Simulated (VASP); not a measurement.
# Si (P6_3/mmc) in VASP: notebook

Runs on Si. Level: r2SCAN. Tasks: single point.

Everything below comes from runs of VASP 6.6.1. Logs are shortened: lines on timing, memory, paths and dates and some standing lists are left out, and cuts for length are marked.

## (1) The cell of the first run

It takes space group P6_3/mmc (No. 194, hexagonal). Conventional cell: a = 2.666 Å, b = 2.666 Å, c = 4.506 Å, α = 90.00°, β = 90.00°, γ = 120.00°. Si (site symmetry -6m2) has 12 Si at 2.67 to 2.73 Å within 3.5 Å.

## (2) Single point, r2SCAN

File POSCAR:

```
Si
1.0
    2.6655775094      0.0000000000      0.0000000000
   -1.3327887547      2.3084578389      0.0000000000
    0.0000000000      0.0000000000      4.5062692700
Si
2
Direct
    0.3333333300      0.6666666700      0.2500000000
    0.6666666700      0.3333333300      0.7500000000
```

File INCAR.step1:

```
SYSTEM = Si
ALGO = Normal
EDIFF = 1E-4
ENCUT = 520
GGA = PE
ISMEAR = 0
LASPH = .TRUE.
LCHARG = .FALSE.
LREAL = .FALSE.
LWAVE = .TRUE.
NBANDS = 11
NELM = 60
PREC = Accurate
SIGMA = 0.1
```

File INCAR.step2:

```
SYSTEM = Si
ALGO = Normal
EDIFF = 1E-7
ENCUT = 520
ISIF = 2
ISMEAR = 0
ISTART = 1
LASPH = .TRUE.
LCHARG = .FALSE.
LMIXTAU = .TRUE.
LREAL = .FALSE.
LWAVE = .FALSE.
METAGGA = R2SCAN
NBANDS = 11
NELM = 60
PREC = Accurate
SIGMA = 0.1
```

File KPOINTS:

```
k-points
0
G
  6 6 4
  0 0 0
```

Potentials or basis: VASP PAW PBE potentials, release 64 (Si).

On the command line:

```console
cat potpaw_PBE.64/Si/POTCAR > POTCAR
cp INCAR.step1 INCAR
mpirun -np 1 vasp_std > vasp.out
cp INCAR.step2 INCAR
mpirun -np 1 vasp_std > vasp.out
```

OUTCAR:

```text
SYSTEM = Si
   EDIFF = 1E-7
   ENCUT = 520
   ISIF = 2
   ISMEAR = 0
   ISTART = 1
   LASPH = .TRUE.
   LREAL = .FALSE.
   METAGGA = R2SCAN
   NELM = 60
   PREC = Accurate

 ion  position               nearest neighbor table
   1  0.333  0.667  0.250-   2 2.73   2 2.73   2 2.73   2 2.73   2 2.73   2 2.73
   2  0.667  0.333  0.750-   1 2.73   1 2.73   1 2.73   1 2.73   1 2.73   1 2.73

  LATTYP: Found a hexagonal cell.
 ALAT       =     2.6655775094
 C/A-ratio  =     1.6905414508

  Lattice vectors:

 A1 = (   2.6655775094,   0.0000000000,   0.0000000000)
 A2 = (  -1.3327887547,   2.3084578389,   0.0000000000)
 A3 = (   0.0000000000,   0.0000000000,   4.5062692700)

Analysis of symmetry for initial positions (statically):
=====================================================================
 Subroutine PRICEL returns:
 Original cell was already a primitive cell.

 Routine SETGRP: Setting up the symmetry group for a
 hexagonal supercell.

 Subroutine GETGRP returns: Found 24 space group operations
 (whereof 12 operations were pure point group operations)
 out of a pool of 24 trial point group operations.

The static configuration has the point symmetry D_3d.
 The point group associated with its full space group is D_6h.

Analysis of symmetry for dynamics (positions and initial velocities):
=====================================================================
 Subroutine PRICEL returns:
 Original cell was already a primitive cell.

 Routine SETGRP: Setting up the symmetry group for a
 hexagonal supercell.

 Subroutine GETGRP returns: Found 24 space group operations
 (whereof 12 operations were pure point group operations)
 out of a pool of 24 trial point group operations.

The dynamic configuration has the point symmetry D_3d.
 The point group associated with its full space group is D_6h.

 Subroutine INISYM returns: Found 24 space group operations
 (whereof 12 operations are pure point group operations),
 and found     1 'primitive' translations

----------------------------------------------------------------------------------------

                                     Primitive cell

  volume of cell :      27.7288

  direct lattice vectors                    reciprocal lattice vectors
     2.665577509  0.000000000  0.000000000     0.375153225  0.216594816  0.000000000
    -1.332788755  2.308457839  0.000000000     0.000000000  0.433189631  0.000000000
     0.000000000  0.000000000  4.506269270     0.000000000  0.000000000  0.221913059

  length of vectors
     2.665577509  2.665577509  4.506269270     0.433189631  0.433189631  0.221913059

  position of ions in fractional coordinates (direct lattice)
     0.333333330  0.666666670  0.250000000
     0.666666670  0.333333330  0.750000000

  ion indices of the primitive-cell ions
   primitive index   ion index
                 1           1
                 2           2

----------------------------------------------------------------------------------------

 KPOINTS: k-points

Automatic generation of k-mesh.
 Grid dimensions read from file:
 generate k-points for:    6    6    4

 Generating k-lattice:

  Cartesian coordinates                     Fractional coordinates (reciprocal lattice)
     0.062525538  0.036099136  0.000000000     0.166666667  0.000000000  0.000000000
     0.000000000  0.072198272  0.000000000     0.000000000  0.166666667  0.000000000
     0.000000000  0.000000000  0.055478265     0.000000000  0.000000000  0.250000000

  Length of vectors
     0.072198272  0.072198272  0.055478265

  Shift w.r.t. Gamma in fractional coordinates (k-lattice)
     0.000000000  0.000000000  0.000000000

 Subroutine IBZKPT returns following result:
 ===========================================

 Found     21 irreducible k-points:

 Following reciprocal coordinates:
            Coordinates               Weight
  0.000000  0.000000  0.000000      1.000000
  0.166667  0.000000  0.000000      6.000000
  0.333333  0.000000  0.000000      6.000000
  0.500000  0.000000  0.000000      3.000000
  0.166667  0.166667  0.000000      6.000000
  0.333333  0.166667  0.000000     12.000000
[... 13 lines left out ...]
  0.333333  0.166667  0.500000     12.000000
  0.333333  0.333333  0.500000      2.000000
   k-points           NKPTS =     21   k-points in BZ     NKDIM =     21   number of bands    NBANDS=     11
   number of dos      NEDOS =    301   number of ions     NIONS =      2
   total plane-waves  NPLWV =  14400
   dimension x,y,z NGX =    20 NGY =   20 NGZ =   36
   dimension x,y,z NGXF=    40 NGYF=   40 NGZF=   72
   ions per type =               2
   NGX,Y,Z   is equivalent  to a cutoff of  12.47, 12.47, 13.28 a.u.
   NGXF,Y,Z  is equivalent  to a cutoff of  24.95, 24.95, 26.56 a.u.
 SYSTEM =  Si
   PREC   = accura    normal or accurate (medium, high low for compatibility)
   ISTART =      1    job   : 0-new  1-cont  2-samecut
   ICHARG =      0    charge: 1-file 2-atom 10-const
   ISPIN  =      1    spin polarized calculation?
   LNONCOLLINEAR =      F non collinear calculations
   LSORBIT =      F    spin-orbit coupling
   LASPH  =      T    aspherical Exc in radial PAW
   ENCUT  =  520.0 eV  38.22 Ry    6.18 a.u.   4.96  4.96  8.38*2*pi/ulx,y,z
   NELM   =     60;   NELMIN=  2; NELMDL=  0     # of ELM steps
   EDIFF  = 0.1E-06   stopping-criterion for ELM
   LREAL  =      F    real-space projection
   EDIFFG = 0.1E-05   stopping-criterion for IOM
   NSW    =      0    number of steps for IOM
   IBRION =     -1    ionic relax: 0-MD 1-quasi-New 2-CG
   NFREE  =      0    steps in history (QN), initial steepest desc. (CG)
   ISIF   =      2    stress and relaxation
   ISYM   =      2    0-nonsym 1-usesym 2-fastsym
   POTIM  = 0.5000    time-step for ionic-motion
   TEBEG  =    0.0;   TEEND  =   0.0 temperature during run
   PSTRESS=    0.0 pullay stress
   NELECT =       8.0000    total number of electrons
   NUPDOWN=      -1.0000    fix difference up-down
   EMIN   =  10.00;   EMAX   =-10.00  energy-range for DOS
   EFERMI =   0.00;   METHOD = LEGACY
   ISMEAR =     0;   SIGMA  =   0.10  broadening in eV -4-tet -1-fermi 0-gaus
   EFERMI_NEDOS =   21; number of points for ismear=-14 and -15
   IALGO  =     38    algorithm
   IMIX   =      4    mixing-type and parameters
     AMIX     =   0.40;   BMIX     =  1.00
     AMIX_MAG =   1.60;   BMIX_MAG =  1.00
  volume/ion in A,a.u.               =      13.86        93.56
  Fermi-wavevector in a.u.,A,eV,Ry     =   1.081753  2.044216 15.921389  1.170189
  Thomas-Fermi vector in A             =   2.217777
   LORBIT       =      0    0 simple, 1 ext, 2 COOP (PROOUT), +10 PAW based schemes
   METAGGA = R2SCAN    functional components
   LHFCALC =     F    Hartree Fock is set to
   AEXX    =    0.0000 exact exchange contribution
   IVDW    =     0    specifies the selected vdW correction
   LEPSILON=     F    determine dielectric tensor
   LRPA    =     F    only Hartree local field effects (RPA)
 non-spin polarized calculation
 Gauss-broadening in eV      SIGMA  =   0.10
  energy-cutoff  :      520.00
  volume of cell :       27.73
 maximum number of plane-waves:       771
 NGX is ok and might be reduce to    20
   NGX =  9   NGY =  9   NGZ = 17

 number of electron       8.0000001 magnetization

 Free energy of the ion-electron system (eV)
  ---------------------------------------------------
  ext. energy  EPLUGINS =         0.00000000
  ---------------------------------------------------
  free energy    TOTEN  =       -16.09625557 eV

  energy without entropy =      -16.09415851  energy(sigma->0) =      -16.09520704

 E-fermi :  11.4052     XC(G=0): -12.1620

 val. band max:       11.2027237148   @ k =   0.3333   0.3333   0.0000
 cond. band min:      11.4664170488   @ k =   0.0000   0.0000   0.5000
 fundamental gap:      0.2636933340
 Fermi energy:        11.4051971699

 k-point     1 :       0.0000    0.0000    0.0000
  band No.  band energies     occupation
      1      -5.0090      2.00000
      2       2.0981      2.00000
      3       2.8643      2.00000
      4      20.5135      0.00000
      5      20.5135      0.00000
      6      21.7433      0.00000
      7      21.7433      0.00000
      8      22.4768      0.00000
      9      22.4832      0.00000
     10      25.1785      0.00000
     11      26.0484      0.00000

 k-point     2 :       0.1667    0.0000    0.0000
  band No.  band energies     occupation
      1      -4.2049      2.00000
      2       2.8855      2.00000
      3       3.6268      2.00000
      4      14.2494      0.00000
      5      17.5880      0.00000
      6      19.8341      0.00000
      7      20.3489      0.00000
      8      21.1139      0.00000
      9      22.8710      0.00000
     10      24.2045      0.00000
     11      24.4349      0.00000

 k-point     3 :       0.3333    0.0000    0.0000
  band No.  band energies     occupation
      1      -1.8120      2.00000
      2       5.1817      2.00000
      3       5.8960      2.00000
      4       7.6123      2.00000
      5      14.1995      0.00000
      6      15.1354      0.00000
      7      15.4941      0.00000
      8      17.8555      0.00000
      9      21.0363      0.00000
     10      23.4848      0.00000
     11      24.2077      0.00000
[... 225 lines left out ...]
 k-point    20 :       0.3333    0.1667    0.5000
  band No.  band energies     occupation
      1       2.3889      2.00000
      2       2.3889      2.00000
      3       7.0563      2.00000
      4       7.0563      2.00000
      5      11.5601      0.02852
      6      11.5601      0.02852
      7      16.6656      0.00000
      8      16.6656      0.00000
      9      21.3355      0.00000
     10      21.3355      0.00000
     11      25.2146      0.00000

 k-point    21 :       0.3333    0.3333    0.5000
  band No.  band energies     occupation
      1       5.6330      2.00000
      2       5.6330      2.00000
      3       6.4945      2.00000
      4       6.4945      2.00000
      5       6.7473      2.00000
      6       6.7473      2.00000
      7      18.5790      0.00000
      8      18.5790      0.00000
      9      21.8009      0.00000
     10      21.8026      0.00000
     11      21.8374      0.00000

------------------------ aborting loop because EDIFF is reached ----------------------------------------

  FORCE on cell =-STRESS in cart. coord.  units (eV):
  Direction    XX          YY          ZZ          XY          YZ          ZX
  --------------------------------------------------------------------------------------
  -------------------------------------------------------------------------------------
  Total        0.3537059      0.3537059     -1.7890675      0.0000000      0.0000000      0.0000000
  in kB       20.4372504     20.4372504   -103.3729512      0.0000000      0.0000000      0.0000000
  external PRESSURE =     -20.8328168 kB  Pullay stress =       0.0000000 kB

 VOLUME and BASIS-vectors are now :
 -----------------------------------------------------------------------------
  energy-cutoff  :      520.00
  volume of cell :       27.73
      direct lattice vectors                 reciprocal lattice vectors
     2.665577509  0.000000000  0.000000000     0.375153225  0.216594816  0.000000000
    -1.332788755  2.308457839  0.000000000     0.000000000  0.433189631  0.000000000
     0.000000000  0.000000000  4.506269270     0.000000000  0.000000000  0.221913059

 POSITION                                       TOTAL-FORCE (eV/Angst)
 -----------------------------------------------------------------------------------
     -0.00000      1.53897      1.12657        -0.000000     -0.000000      0.000000
      1.33279      0.76949      3.37970         0.000000      0.000000      0.000000
 -----------------------------------------------------------------------------------
    total drift:                               -0.000000      0.000000     -0.000000

  FREE ENERGIE OF THE ION-ELECTRON SYSTEM (eV)
  ---------------------------------------------------
  free  energy   TOTEN  =       -16.0962555704 eV

  energy  without entropy=      -16.0941585085  energy(sigma->0) =      -16.09520704
```

Run time: 64 s. Hardware: 1 thread of AMD EPYC 7R13, shared host; peak memory 0.11 GiB.

Results:

```yaml
Free_energy: -16.0963 eV
Pressure: -2.1 GPa
Band_gap_on_the_k_mesh: zero (band 4 reaches 20.51 eV, above the bottom of band 5 at 6.75 eV)
```

Levels at points of the mesh, in eV from the Fermi level:
```csv
k point,band 2,band 3,band 4,band 5,band 6,band 7
"(0.00, 0.00, 0.00)",-9.31,-8.54,9.11,9.11,10.34,10.34
"(0.50, 0.00, 0.00)",-9.01,-2.65,-2.46,-2.01,-0.76,3.39
"(0.00, 0.00, 0.50)",-14.52,0.06,0.06,10.59,10.59,10.59
"(0.50, 0.00, 0.50)",-7.78,-7.09,-7.09,5.03,5.03,5.71
```

Caveat: the k points lie up to 0.45 Å⁻¹ apart; the PAW data sets were made with another functional, which shifts forces and pressure a little.

## (3) Single point, r2SCAN

This run uses another cell than the first one, of 13.73 Å³/atom, 0.991 times its volume.

File POSCAR:

```
Si
1.0
    2.6391948715      0.0000000000      0.0000000000
   -1.3195974358      2.2856098043      0.0000000000
    0.0000000000      0.0000000000      4.5531575356
Si
2
Direct
    0.3333333333      0.6666666667      0.2500000000
    0.6666666667      0.3333333333      0.7500000000
```

File INCAR.step1:

```
SYSTEM = Si
ALGO     = Normal         ! electronic algorithm
EDIFF    = 1E-4           ! SCF threshold, eV
ENCUT    = 520            ! plane-wave cutoff, eV
GGA      = PE             ! functional
ISMEAR   = 0              ! smearing method
LASPH    = .TRUE.         ! aspherical terms in the spheres
LCHARG   = .FALSE.        ! write CHGCAR
LREAL    = .FALSE.        ! projectors in reciprocal space
LWAVE    = .TRUE.         ! write WAVECAR
NBANDS   = 11             ! bands
NELM     = 60             ! most SCF steps
PREC     = Accurate       ! precision mode
SIGMA    = 0.1            ! smearing width, eV
```

File INCAR.step2:

```
SYSTEM = Si
ALGO     = Normal         ! electronic algorithm
EDIFF    = 1E-6           ! SCF threshold, eV
ENCUT    = 520            ! plane-wave cutoff, eV
ISIF     = 2              ! what is computed and relaxed
ISMEAR   = 0              ! smearing method
ISTART   = 1            
LASPH    = .TRUE.         ! aspherical terms in the spheres
LCHARG   = .FALSE.        ! write CHGCAR
LMIXTAU  = .TRUE.       
LREAL    = .FALSE.        ! projectors in reciprocal space
LWAVE    = .FALSE.        ! write WAVECAR
METAGGA  = R2SCAN         ! meta-GGA
NBANDS   = 11             ! bands
NELM     = 60             ! most SCF steps
PREC     = Accurate       ! precision mode
SIGMA    = 0.1            ! smearing width, eV
```

File KPOINTS:

```
k-points
0
G
  18 18 10
  0 0 0
```

Potentials or basis: VASP PAW PBE potentials, release 64 (Si).

On the command line:

```console
cat potpaw_PBE.64/Si/POTCAR > POTCAR
cp INCAR.step1 INCAR
mpirun -np 1 vasp_std > vasp.out
cp INCAR.step2 INCAR
mpirun -np 1 vasp_std > vasp.out
```

Run time: 7.3 min. Hardware: 1 thread of AMD EPYC 7R13, shared host; peak memory 0.15 GiB.

It converged, with:

```yaml
Free_energy: -16.1431 eV
Pressure: 0.0 GPa
Band_gap_on_the_k_mesh: zero (band 4 reaches 21.13 eV, above the bottom of band 5 at 6.85 eV)
```

Levels at points of the mesh, in eV from the Fermi level:
```
           k point  band 2  band 3  band 4  band 5  band 6  band 7
(0.00, 0.00, 0.00)   -9.00   -8.07   10.23   10.23   11.18   11.31
(0.50, 0.00, 0.00)   -8.36   -2.23   -1.82   -1.53   -0.16    4.35
(0.00, 0.00, 0.50)  -14.02    0.28    0.28   11.69   11.69   11.69
(0.50, 0.00, 0.50)   -7.15   -6.44   -6.44    5.95    5.95    6.17
```

Caveat: the PAW data sets were made with another functional, which shifts forces and pressure a little.

## (4) Single point, r2SCAN

This run uses another cell than the first one, of 13.73 Å³/atom, 0.991 times its volume.

POSCAR is that of step 3.

Edit INCAR.step1 of step 3 so:

```diff
@@ -11,4 +11,4 @@
 NBANDS   = 11             ! bands
-NELM     = 60             ! most SCF steps
+NELM     = 80             ! most SCF steps
 PREC     = Accurate       ! precision mode
-SIGMA    = 0.1            ! smearing width, eV
+SIGMA    = 0.15           ! smearing width, eV
```

Edit INCAR.step2 of step 3 so:

```diff
@@ -14,4 +14,4 @@
 NBANDS   = 11             ! bands
-NELM     = 60             ! most SCF steps
+NELM     = 80             ! most SCF steps
 PREC     = Accurate       ! precision mode
-SIGMA    = 0.1            ! smearing width, eV
+SIGMA    = 0.15           ! smearing width, eV
```

File KPOINTS:

```
k-points
0
G
  24 24 14
  0 0 0
```

On the command line:

```console
cat potpaw_PBE.64/Si/POTCAR > POTCAR
cp INCAR.step1 INCAR
mpirun -np 1 vasp_std > vasp.out
cp INCAR.step2 INCAR
mpirun -np 1 vasp_std > vasp.out
```

Wall time 15 min (1 thread of AMD EPYC 7R13, shared host); peak memory 0.2 GiB.

The run converged. Its results:

```yaml
Free_energy: -16.1442 eV
Pressure: -0.1 GPa
Band_gap_on_the_k_mesh: zero (band 4 reaches 21.13 eV, above the bottom of band 5 at 6.85 eV)
```

Stress tensor (GPa, compression positive):
```
 0.32  0.00  0.00
 0.00  0.32  0.00
 0.00  0.00 -0.80
```

Levels at points of the mesh, in eV from the Fermi level:
```
           k point  band 1  band 2  band 3  band 4  band 5  band 6  band 7  band 8
(0.00, 0.00, 0.00)  -15.90   -9.03   -8.10   10.20   10.20   11.16   11.28   11.32
(0.50, 0.00, 0.00)   -8.87   -8.39   -2.26   -1.85   -1.56   -0.18    4.32    6.61
(0.00, 0.00, 0.50)  -14.05  -14.05    0.25    0.25   11.66   11.66   11.66   11.66
(0.50, 0.00, 0.50)   -7.17   -7.17   -6.47   -6.47    5.92    5.92    6.14    6.14
```

Caveat: the PAW data sets were made with another functional, which shifts forces and pressure a little.

## (5) Summary

```tsv
cell	k mesh	smearing	gap on the mesh (eV)	pressure (GPa)
a = 2.666, b = 2.666, c = 4.506 Å, angles 90.0, 90.0, 120.0°, 2 atoms	6 × 6 × 4	gaussian 0.1 eV	none	-2.1
a = 2.639, b = 2.639, c = 4.553 Å, angles 90.0, 90.0, 120.0°, 2 atoms	18 × 18 × 10	gaussian 0.1 eV	none	0.0
a = 2.639, b = 2.639, c = 4.553 Å, angles 90.0, 90.0, 120.0°, 2 atoms	24 × 24 × 14	gaussian 0.15 eV	none	-0.1
```

Alike in all rows: task single point; level r2SCAN; potentials or basis VASP PAW PBE potentials, release 64 (Si); no spin polarisation; cutoff (eV) 520.

Caveats: some runs use coarse meshes; the PAW data sets were made with another functional, which shifts forces and pressure a little.

Absolute energies hang on the potentials; compare differences alone.
